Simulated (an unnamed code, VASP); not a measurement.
# Cross-check of GaAs between VASP and the unnamed code

One calculation is typed for both programs; each brings its own data sets. How far apart do they land? The cell is taken from a series of runs on this material, whose earlier steps may have relaxed, scaled, displaced or heated it; both programs get it as it stands.

Calculated with the unnamed code; plane waves, with VASP 6.6.1 beside it; PBE.

**1. The starting structure**

It takes space group I-4m2 (No. 119, tetragonal). The conventional cell has a = 4.104 Å, b = 4.104 Å, c = 5.698 Å, α = 90.00°, β = 90.00°, γ = 90.00°. Nearest to Ga lie 4 As at 2.50 Å. Nearest to As lie 4 Ga at 2.50 Å. Farther neighbours are not listed.

**2. The unnamed code: zone-centre phonons, PBE, pair 1**

The unnamed code runs on its PAW soft_1 files.

Second derivatives magnify differences that forces hide, and they need a tight electronic threshold.

input.yaml

```yaml
crystal:
  lattice:
    - [0.0, 2.9016766522, 2.8489336403]
    - [2.9016766522, 0.0, 2.8489336403]
    - [2.9016766522, 2.9016766522, 0.0]
  atoms:
    - { symbol: Ga, position: [0.0, 0.0, 0.0] }
    - { symbol: As, position: [0.75, 0.75, 0.75] }
kpoints:
  mp_grid: { grid: [12, 12, 12] }
hamiltonian:
  xc: pbe
  pseudopotentials: { kind: paw, paw: { folder: soft_1 } }
scf:
  occupations: { method: gaussian, width: 0.02 }
output:
  eigenvalues: true
phonons:
  method: dfpt
```

The run is started by

```
dft run input.yaml --threads 4 --pin off --max-ram 10240MiB --backend cpu --events-out ev --progress --plain --runs-dir out
```

Numbers of over 12 decimals in the logs are rounded to 6 here.

Log:

```text
zone centre: on kpoints.mp_grid the ground state, and the responses unless they are solved on pairs of k-points, stand on 280 of the mesh's 1728 k-points, reduced under 4 symmetry operations, with k and −k counted as one. Each operation leaves every solved displacement unchanged or reverses it
Engine: dft, aarch64-unknown-linux-gnu
Pseudopotentials: kind: paw
Pseudopotential: Ga, paw, valence charge 13, recommended cutoff 420 eV (normal), soft_1/Ga.paw
Pseudopotential: As, paw, valence charge 15, recommended cutoff 420 eV (normal), soft_1/As.paw
Functional definition: PBE
  parameter kappa = 0.804
  parameter beta = 0.066725
  exchange = pbe_x(kappa = kappa, mu = beta*pi^2/3)
  correlation = pbe_c(beta = beta)
Crystal: 2 atoms, lattice volume = 47.974 Å³
Basis set: ecut = 420 eV, 941 PW (Γ), exchange–correlation on 60×60×60 points (8 copies of the dense FFT grid, shifted against one another)
Bands: 18, of which v1, the nominal top of the filled ones, is band 14 counted from 1 (13 counted from 0)
Symmetry: 8 space group operations
k-points: 280 of 1728 (irreducible under 4 space group operations, time reversal used)
Non-local potential: Ga, projectors of the file, l = 0: 2, l = 1: 2, l = 2: 3, l = 3: 1
Non-local potential: As, projectors of the file, l = 0: 2, l = 1: 2, l = 2: 3, l = 3: 1
PAW form: soft (Blöchl's): semilocal exchange-correlation on the pseudo side does not see the compensation charge
PAW one-centre angular grid: Ga, 590 points (default); XC on 64 Gauss nodes
PAW one-centre angular grid: As, 590 points (default); XC on 64 Gauss nodes
Initial density: superposition of atomic densities (chi_scale 0.1, normalization cell, long waves kept (reshape's long-wave potential 0.00 eV rms))
Initial wavefunctions: pseudopotential atomic-orbital guess
Functional: x = pbe(κ = 0.804, μ = 0.219515), c = pbe(β = 0.066725)
SCF iter   1: F=—  HF=-8639.951214 eV  |F-HF|=—  |Δ(HF+E_count)|=         —  Δρ=4.17e-2  dr2=4.56e-1  ethr=3.10e-3  ⟨swp⟩=6.0  Hψ=23840  notcnv=0
preconditioner: auto → Kerker (q_TF=auto, 2.494 Å⁻¹)  [metal: Δε(μ)=0.008 eV  Ē_g=15.455 eV  σ=0.020 eV  W_gap=0.23  n_scr=14 (ndim 8)  ℏωp=22.7 eV  f_vac=0.007  D(μ)=0.06/eV (n_scr^D=0)]
SCF iter   2: F=—  HF=-8639.906977 eV  |F-HF|=—  |Δ(HF+E_count)|=   4.42e-2  Δρ=2.45e-2  dr2=2.01e-1  ethr=1.63e-3  ⟨swp⟩=2.0  Hψ=8396  notcnv=0
SCF iter   3: F=—  HF=-8639.869873 eV  |F-HF|=—  |Δ(HF+E_count)|=   3.71e-2  Δρ=4.27e-3  dr2=1.81e-2  ethr=7.19e-4  ⟨swp⟩=2.2  Hψ=6628  notcnv=0
SCF iter   4: F=—  HF=-8639.867353 eV  |F-HF|=—  |Δ(HF+E_count)|=   2.52e-3  Δρ=3.69e-3  dr2=7.46e-3  ethr=6.46e-5  ⟨swp⟩=2.1  Hψ=8716  notcnv=0
SCF iter   5: F=—  HF=-8639.868941 eV  |F-HF|=—  |Δ(HF+E_count)|=   1.59e-3  Δρ=1.79e-3  dr2=2.13e-3  ethr=2.67e-5  ⟨swp⟩=3.0  Hψ=8680  notcnv=0
SCF iter   6: F=—  HF=-8639.869943 eV  |F-HF|=—  |Δ(HF+E_count)|=   1.00e-3  Δρ=6.14e-4  dr2=1.91e-4  ethr=7.60e-6  ⟨swp⟩=2.0  Hψ=10080  notcnv=0
SCF iter   7: F=—  HF=-8639.870034 eV  |F-HF|=—  |Δ(HF+E_count)|=   9.12e-5  Δρ=1.43e-4  dr2=9.42e-6  ethr=6.82e-7  ⟨swp⟩=2.0  Hψ=9653  notcnv=0
SCF iter   8: F=—  HF=-8639.870066 eV  |F-HF|=—  |Δ(HF+E_count)|=   3.18e-5  Δρ=2.94e-5  dr2=3.56e-7  ethr=3.36e-8  ⟨swp⟩=2.0  Hψ=7565  notcnv=0
SCF iter   9: F=—  HF=-8639.870067 eV  |F-HF|=—  |Δ(HF+E_count)|=   1.27e-6  Δρ=7.02e-6  dr2=3.61e-8  ethr=1.27e-9  ⟨swp⟩=3.0  Hψ=7993  notcnv=0
SCF iter  10: F=—  HF=-8639.870067 eV  |F-HF|=—  |Δ(HF+E_count)|=   1.06e-7  Δρ=2.62e-6  dr2=6.69e-9  ethr=1.29e-10  ⟨swp⟩=2.0  Hψ=8961  notcnv=0
SCF iter  11: F=—  HF=-8639.870067 eV  |F-HF|=—  |Δ(HF+E_count)|=   9.98e-9  Δρ=7.39e-7  dr2=3.84e-10  ethr=2.39e-11  ⟨swp⟩=2.0  Hψ=6121  notcnv=0
SCF iter  12: F=—  HF=-8639.870067 eV  |F-HF|=—  |Δ(HF+E_count)|=  8.99e-10  Δρ=2.28e-7  dr2=2.13e-11  ethr=1.37e-12  ⟨swp⟩=3.0  Hψ=8961  notcnv=0
SCF iter  13: F=-8639.870067 eV  HF=-8639.870067 eV  |F-HF|=5.46e-12  |Δ(HF+E_count)|=  3.64e-11  Δρ=1.14e-7  dr2=3.16e-12  ethr=1.00e-12  ⟨swp⟩=5.1  Hψ=21843  notcnv=0
SCF 1 converged in 13 iterations: F = -8639.870067 eV  dr2 = 3.16e-12
  greatest PAW one-centre occupation: 0.999 electrons in one spin orbital (limit 2), on the As atom at site 1 (counted from 0), in its partial waves of l = 2
DFPT response loops at Γ: preconditioner auto → Kerker (q_TF=auto, 2.494 Å⁻¹) (partly filled bands, converged f_vac=0.097); β = 1.00, the filter's whole step (`scf.mixing.beta` (0.50) is not read by the response loops under this deck's `scf.mixing.preconditioner`; to damp them name `kerker` or `kerker_dos`, under which they read `scf.mixing.beta`, and type it under 1.00, their step now; both keys bind the ground state too); Broyden in place of MSR1
SCF converged after 13 iterations
Free energy (F): -8639.870067 eV
Harris-Foulkes:  -8639.870067 eV  (|F-HF|=5.46e-12)
Internal energy: -8639.870055 eV  (E = F + TS)
E sigma→0 (E₀):  -8639.870061 eV
Entropy (-TS):   -0.000012 eV (-0.006 meV/atom)
Fermi energy:    7.218607 eV
--- Per-component energies (eV) ---
  E_band       = -337.953437
  E_kinetic    = 208.315189
  E_local      = -3744.854451  (includes V_loc(G=0)·N_el)
  E_nonlocal   = -486.530695
  E_hartree    = 2166.422458
  E_xc         = -133.199793
  E_vxc        = -129.005781  (∫ρ·V_xc dr)
  E_paw        = -4004.627610  (= ΣΔE_a)
  E_vpaw       = -518.722423  (= ΣTr[D̂ρ^β])
  E_aug_tail   = -0.000224  (compensation charges beyond the density's cutoff)
  E_ewald      = -2645.394930
  E_smearing   = -0.000012  (= −TS)
  E_closure    = 0.000000  (closes the sum)
  Σ components = -8639.870067   (vs F -8639.870067, Δ=0.00e0)
--- Band table (eV; the first three rows and the last of 280) ---
  k-point 0: bands = [... 10 lower, -5.1634, 7.1157, 7.1157, 7.2128, 7.2244, 10.8395, 10.8889, 10.8889]
  k-point 1: bands = [... 10 lower, -5.0886, 5.8468, 7.0099, 7.0816, 8.2029, 10.9568, 11.0430, 11.0461]
  k-point 2: bands = [... 10 lower, -4.8708, 4.4486, 6.7584, 6.8459, 8.5399, 11.3577, 11.3870, 11.6705]
  k-point 279: bands = [... 10 lower, -2.8803, 0.6789, 4.6024, 4.6024, 8.6604, 8.7268, 16.8605, 16.8605]
--- Phonons (Γ-DFPT): 4 representative perturbations + reference, on 280 of 1728 k-points (Σ response iterations 12) ---
  k mesh reduced under 4 symmetry operations, with k and −k counted as one. Each operation leaves every solved displacement unchanged or reverses it
  ASR residual: 1.668e-4 → 0.000e0 eV/Å²; symmetrization residual: 4.113e-6 eV/Å²
  ASR residual per site (eV/Å²): 1.67e-4 2.76e-5
  Γ frequencies (cm⁻¹): 0.00 0.00 0.00 247.26 247.26 248.13
  non-analytic LO–TO correction: not included (Born effective charges unavailable; polar crystals: no LO–TO splitting at Γ)
```

Wall time 36 s (4 threads of Arm Neoverse V1, shared host); peak memory 1 GiB.

Reading the cycles: dr2 is the Hartree energy of the density residual (eV), the measure of convergence; HF is the Harris–Foulkes estimate of the energy, which meets the free energy F at convergence.

**3. VASP: zone-centre phonons, PBE, pair 1**

The same cell, functional, mesh and smearing now go to VASP, with its own data sets.

Lines of VASP's logs that name or quote its potential files are left out.

INCAR

```
SYSTEM = GaAs
PREC = Accurate
ENCUT = 500
EDIFF = 1E-08
NELM = 120
ISMEAR = 0
SIGMA = 0.02
LREAL = .FALSE.
ALGO = Normal
GGA = PE
NBANDS = 15
LORBIT = 11
LWAVE = .FALSE.
LCHARG = .FALSE.
ISIF = 2
IBRION = 8
LASPH = .TRUE.
GGA_COMPAT = .FALSE.
KPAR = 2
```

POSCAR

```
GaAs
1.0
    0.0000000000      2.9016766522      2.8489336403
    2.9016766522      0.0000000000      2.8489336403
    2.9016766522      2.9016766522      0.0000000000
Ga As
1 1
Direct
    0.0000000000      0.0000000000      0.0000000000
    0.7500000000      0.7500000000      0.7500000000
```

KPOINTS

```
Automatic mesh
0
Gamma
12 12 12
0 0 0
```

PAW data sets: Ga_d and As (PBE family, release 64).

The run is started by

```
mpirun -np 2 vasp_std
```

Log:

```text
[banner, memory and clock lines left out]
running    2 mpi-ranks, on    1 nodes
 distrk:  each k-point on    1 cores,    2 groups
 distr:  one band on    1 cores,    1 groups

 POSCAR found type information on POSCAR GaAs
 POSCAR found :  2 types and       2 ions
 LDA part: xc-table for (Slater+PW92), standard interpolation
 POSCAR, INCAR and KPOINTS ok, starting setup
 FFT: planning ... GRIDC
 FFT: planning ... GRID_SOFT
 FFT: planning ... GRID
 WAVECAR not read
 entering main loop
       N       E                     dE             d eps       ncg     rms          rms(c)
DAV:   1     0.826512030291E+02    0.82651E+02   -0.87939E+03  4938   0.158E+03
DAV:   2    -0.180601940007E+01   -0.84457E+02   -0.80942E+02  5576   0.311E+02
DAV:   3    -0.831426872736E+01   -0.65082E+01   -0.64842E+01  5870   0.692E+01
DAV:   4    -0.841956314363E+01   -0.10529E+00   -0.10527E+00  5940   0.993E+00
DAV:   5    -0.842119457101E+01   -0.16314E-02   -0.16314E-02  6235   0.109E+00    0.272E+00
DAV:   6    -0.828837985265E+01    0.13281E+00   -0.22306E-01  7556   0.790E+00    0.163E+00
DAV:   7    -0.827226448807E+01    0.16115E-01   -0.57941E-02  6254   0.173E+00    0.554E-01
DAV:   8    -0.827313867408E+01   -0.87419E-03   -0.96434E-03  6024   0.116E+00    0.906E-02
DAV:   9    -0.827354249854E+01   -0.40382E-03   -0.96319E-04  6010   0.407E-01    0.542E-02
DAV:  10    -0.827360667722E+01   -0.64179E-04   -0.68073E-05  6374   0.766E-02    0.293E-02
DAV:  11    -0.827366149573E+01   -0.54819E-04   -0.81224E-05  5611   0.678E-02    0.397E-03
DAV:  12    -0.827366185688E+01   -0.36114E-06   -0.13390E-06  6122   0.151E-02    0.158E-03
DAV:  13    -0.827366229486E+01   -0.43798E-06   -0.57164E-07  5926   0.567E-03    0.606E-04
DAV:  14    -0.827366229082E+01    0.40395E-08   -0.12812E-08  4958   0.130E-03
   1 F= -.82736623E+01 E0= -.82736563E+01  d E =-.120558E-04
 Linear response reoptimize wavefunctions to high precision
DAV:   1    -0.827366232170E+01   -0.30881E-07   -0.44510E-09  5845   0.553E-04
DAV:   2    -0.827366232170E+01   -0.18190E-11   -0.10169E-10  4188   0.781E-05
 Linear response DOF=           4
 Linear response progress:
  Degree of freedom:   1/  4
       N       E                     dE             d eps       ncg     rms          rms(c)
RMM:   1    -0.164428631846E+00   -0.16443E+00    0.65492E-02 18105   0.790E+00
RMM:   2    -0.163394615882E+00    0.10340E-02   -0.26039E-02 27534   0.133E+00    0.413E-02
RMM:   3    -0.163483306956E+00   -0.88691E-04   -0.33099E-03 28707   0.398E-01    0.264E-02
RMM:   4    -0.163288057955E+00    0.19525E-03   -0.14690E-03 30426   0.180E-01    0.887E-03
RMM:   5    -0.163287743474E+00    0.31448E-06   -0.53806E-05 29922   0.456E-02    0.407E-03
RMM:   6    -0.163300109962E+00   -0.12366E-04   -0.71299E-06 28829   0.182E-02    0.558E-04
RMM:   7    -0.163299157905E+00    0.95206E-06   -0.21214E-06 29734   0.756E-03    0.330E-04
RMM:   8    -0.163302988910E+00   -0.38310E-05   -0.54973E-07 28533   0.329E-03    0.740E-05
RMM:   9    -0.163303391718E+00   -0.40281E-06   -0.17286E-07 29743   0.142E-03    0.343E-05
RMM:  10    -0.163303799133E+00   -0.40741E-06   -0.93518E-08 29687   0.673E-04    0.162E-05
RMM:  11    -0.163303943784E+00   -0.14465E-06   -0.38214E-08 27988   0.317E-04    0.643E-06
RMM:  12    -0.163303936333E+00    0.74513E-08   -0.25040E-08 30062   0.153E-04    0.413E-06
 first order change of Fermi-energy   0.14146E-05
 force on displaced ion       1 direction 1 :  -8.187   0.000  -0.000
 Linear response progress:
  Degree of freedom:   2/  4
       N       E                     dE             d eps       ncg     rms          rms(c)
RMM:   1    -0.164265761211E+00   -0.16427E+00    0.73212E-02 10637   0.793E+00
RMM:   2    -0.163106632228E+00    0.11591E-02   -0.23734E-02 15917   0.132E+00    0.414E-02
RMM:   3    -0.163378514974E+00   -0.27188E-03   -0.37372E-03 16691   0.409E-01    0.258E-02
RMM:   4    -0.163214646432E+00    0.16387E-03   -0.20190E-03 17684   0.186E-01    0.927E-03
RMM:   5    -0.163172528804E+00    0.42118E-04   -0.57019E-05 17487   0.457E-02    0.403E-03
RMM:   6    -0.163183525634E+00   -0.10997E-04   -0.67236E-06 16761   0.182E-02    0.568E-04
RMM:   7    -0.163182772948E+00    0.75269E-06   -0.18409E-06 17306   0.753E-03    0.333E-04
RMM:   8    -0.163186300884E+00   -0.35279E-05   -0.38840E-07 16626   0.331E-03    0.684E-05
RMM:   9    -0.163186757193E+00   -0.45631E-06   -0.14089E-07 17377   0.144E-03    0.353E-05
RMM:  10    -0.163187358900E+00   -0.60171E-06   -0.38465E-08 17376   0.685E-04    0.130E-05
RMM:  11    -0.163187369875E+00   -0.10975E-07   -0.25167E-08 16621   0.315E-04    0.278E-06
RMM:  12    -0.163187373046E+00   -0.31703E-08   -0.12735E-08 17812   0.154E-04    0.484E-06
 first order change of Fermi-energy   0.89070E-04
 force on displaced ion       1 direction 3 :   0.000   0.000  -8.209
 Linear response progress:
  Degree of freedom:   3/  4
       N       E                     dE             d eps       ncg     rms          rms(c)
RMM:   1    -0.443561587230E-01   -0.44356E-01    0.63810E-02 32002   0.141E+00
RMM:   2    -0.435702130248E-01    0.78595E-03   -0.36724E-03 25444   0.355E-01    0.778E-02
RMM:   3    -0.435805396357E-01   -0.10327E-04   -0.27820E-04 28942   0.113E-01    0.443E-02
RMM:   4    -0.438294684567E-01   -0.24893E-03   -0.49705E-05 29018   0.522E-02    0.425E-03
RMM:   5    -0.438406471522E-01   -0.11179E-04   -0.41490E-06 29403   0.144E-02    0.228E-03
RMM:   6    -0.438288638662E-01    0.11783E-04   -0.82980E-07 27899   0.532E-03    0.455E-04
RMM:   7    -0.438284786846E-01    0.38518E-06   -0.10541E-07 29317   0.189E-03    0.164E-04
RMM:   8    -0.438282795562E-01    0.19913E-06   -0.26605E-08 28368   0.796E-04    0.470E-05
RMM:   9    -0.438282118578E-01    0.67698E-07   -0.48826E-09 28685   0.302E-04    0.766E-06
RMM:  10    -0.438281458996E-01    0.65958E-07   -0.40867E-09 29047   0.110E-04    0.411E-06
RMM:  11    -0.438281501871E-01   -0.42875E-08   -0.44832E-09 28520   0.464E-05    0.149E-06
 first order change of Fermi-energy   0.93638E-04
 force on displaced ion       2 direction 1 :  -8.175   0.000  -0.000
 Linear response progress:
  Degree of freedom:   4/  4
       N       E                     dE             d eps       ncg     rms          rms(c)
RMM:   1    -0.441838314283E-01   -0.44184E-01    0.63423E-02 18376   0.140E+00
RMM:   2    -0.434909036182E-01    0.69293E-03   -0.36663E-03 14935   0.350E-01    0.766E-02
RMM:   3    -0.434825159663E-01    0.83877E-05   -0.28897E-04 16879   0.111E-01    0.437E-02
RMM:   4    -0.437150170055E-01   -0.23250E-03   -0.49208E-05 16878   0.518E-02    0.421E-03
RMM:   5    -0.437278822085E-01   -0.12865E-04   -0.41147E-06 17145   0.142E-02    0.221E-03
RMM:   6    -0.437179861870E-01    0.98960E-05   -0.76872E-07 16240   0.528E-03    0.493E-04
RMM:   7    -0.437167445823E-01    0.12416E-05   -0.10005E-07 17071   0.190E-03    0.139E-04
RMM:   8    -0.437165730614E-01    0.17152E-06   -0.22312E-08 16643   0.780E-04    0.468E-05
RMM:   9    -0.437165054483E-01    0.67613E-07   -0.19419E-09 16873   0.298E-04    0.789E-06
RMM:  10    -0.437164283977E-01    0.77051E-07   -0.65393E-10 16883   0.107E-04    0.417E-06
RMM:  11    -0.437164344158E-01   -0.60182E-08    0.23645E-11 16679   0.442E-05    0.145E-06
 first order change of Fermi-energy   0.71552E-03
 force on displaced ion       2 direction 3 :  -0.000  -0.000  -8.236
 Linear response finished
```

OUTCAR, selected parts (step 3):

```text
ion  position               nearest neighbor table
   1  0.000  0.000  0.000-   2 2.50   2 2.50   2 2.50   2 2.50
   2  0.750  0.750  0.750-   1 2.50   1 2.50   1 2.50   1 2.50

  LATTYP: Found a body centered tetragonal cell.
 ALAT       =     4.1035904752
 C/A-ratio  =     1.3885077751

 Subroutine GETGRP returns: Found  8 space group operations
 (whereof  8 operations were pure point group operations)

The static configuration has the point symmetry D_2d.

 Found    163 irreducible k-points:

   k-points           NKPTS =    163   k-points in BZ     NKDIM =    163   number of bands    NBANDS=     15

   dimension x,y,z NGX =    30 NGY =   30 NGZ =   30
   dimension x,y,z NGXF=    60 NGYF=   60 NGZF=   60

   ENCUT  =  500.0 eV  36.75 Ry    6.06 a.u.   7.41  7.41  7.48*2*pi/ulx,y,z

   NELECT =      18.0000    total number of electrons

 k-points in reciprocal lattice and weights: Automatic mesh
   0.00000000  0.00000000  0.00000000       0.001
   0.08333333  0.00000000  0.00000000       0.005
   0.16666667  0.00000000  0.00000000       0.005
   0.25000000  0.00000000  0.00000000       0.005
   0.33333333 -0.00000000  0.00000000       0.005
   0.41666667  0.00000000  0.00000000       0.005
   0.50000000  0.00000000  0.00000000       0.002
   0.08333333  0.08333333  0.00000000       0.001
   0.16666667  0.08333333  0.00000000       0.005
[...]
-0.33333333  0.16666667  0.50000000       0.002
  -0.25000000  0.25000000  0.50000000       0.001

 average (electrostatic) potential at core
       1 -66.8648       2 -50.8302

  Total       -0.2598394     -0.2598394      0.0426760      0.0000000     -0.0000000      0.0000000
  in kB       -8.6777119     -8.6777119      1.4252273      0.0000000     -0.0000000      0.0000000
  external PRESSURE =      -5.3100655 kB  Pullay stress =       0.0000000 kB

  energy-cutoff  :      500.00
  volume of cell :       47.97
      direct lattice vectors                 reciprocal lattice vectors
     0.000000000  2.901676652  2.848933640    -0.172314169  0.172314169  0.175504263
     2.901676652  0.000000000  2.848933640     0.172314169 -0.172314169  0.175504263
     2.901676652  2.901676652  0.000000000     0.172314169  0.172314169 -0.175504263

 POSITION                                       TOTAL-FORCE (eV/Angst)
 -----------------------------------------------------------------------------------
      0.00000      0.00000      0.00000         0.000000      0.000000      0.000000
      4.35251      4.35251      4.27340        -0.000000     -0.000000     -0.000000
 -----------------------------------------------------------------------------------
    total drift:                                0.000000      0.000000     -0.000002

 Eigenvectors and eigenvalues of the dynamical matrix
 ----------------------------------------------------

   1 f  =    7.459190 THz    46.867474 2PiTHz  248.811799 cm-1    30.848718 meV
             X         Y         Z           dx          dy          dz
      0.000000  0.000000  0.000000     0.000000    0.000000    0.719125
      4.352515  4.352515  4.273400     0.000000    0.000000   -0.694881

   2 f  =    7.440810 THz    46.751990 2PiTHz  248.198715 cm-1    30.772705 meV
             X         Y         Z           dx          dy          dz
      0.000000  0.000000  0.000000    -0.719969   -0.000000    0.000000
      4.352515  4.352515  4.273400     0.694007   -0.000000    0.000000

   3 f  =    7.440810 THz    46.751990 2PiTHz  248.198715 cm-1    30.772705 meV
             X         Y         Z           dx          dy          dz
      0.000000  0.000000  0.000000     0.000000   -0.719969    0.000000
      4.352515  4.352515  4.273400     0.000000    0.694007    0.000000

   4 f/i=    0.002853 THz     0.017926 2PiTHz    0.095166 cm-1     0.011799 meV
             X         Y         Z           dx          dy          dz
      0.000000  0.000000  0.000000    -0.592734   -0.360988    0.000000
      4.352515  4.352515  4.273400    -0.614907   -0.374492    0.000000

   5 f/i=    0.002853 THz     0.017926 2PiTHz    0.095166 cm-1     0.011799 meV
             X         Y         Z           dx          dy          dz
      0.000000  0.000000  0.000000     0.360988   -0.592734    0.000000
      4.352515  4.352515  4.273400     0.374492   -0.614907    0.000000

   6 f/i=    0.006202 THz     0.038967 2PiTHz    0.206868 cm-1     0.025648 meV
             X         Y         Z           dx          dy          dz
      0.000000  0.000000  0.000000     0.000000    0.000000   -0.694881
      4.352515  4.352515  4.273400     0.000000    0.000000   -0.719125

 ELASTIC MODULI CONTR FROM IONIC RELAXATION (kBar)
 Direction    XX          YY          ZZ          XY          YZ          ZX
 --------------------------------------------------------------------------------
 XX           0.0000      0.0000      0.0000      0.0000      0.0000      0.0000
 YY           0.0000      0.0000      0.0000      0.0000      0.0000      0.0000
 ZZ           0.0000      0.0000      0.0000      0.0000      0.0000      0.0000
 XY           0.0000      0.0000      0.0000   -129.7848      0.0000      0.0000
 YZ           0.0000      0.0000      0.0000      0.0000   -133.4206     -0.0000
 ZX           0.0000      0.0000      0.0000      0.0000     -0.0000   -117.6183
 --------------------------------------------------------------------------------
```

[end of part 1 of 2]

[Lines on the potential files, build, host, timing and source positions are cut from VASP's logs without a mark.]

[Logs are printed without paths, hosts, clocks, repeated set-up lines and the standing remarks that a program may print on its own settings, such as how far it seeks lower states.]

[Hosts, paths, dates, database ids (printed as entryN), source tags and the programs' standing remarks are cut or masked in the printed files.]

[VASP runs that did not converge can be left out without a line of their own.]
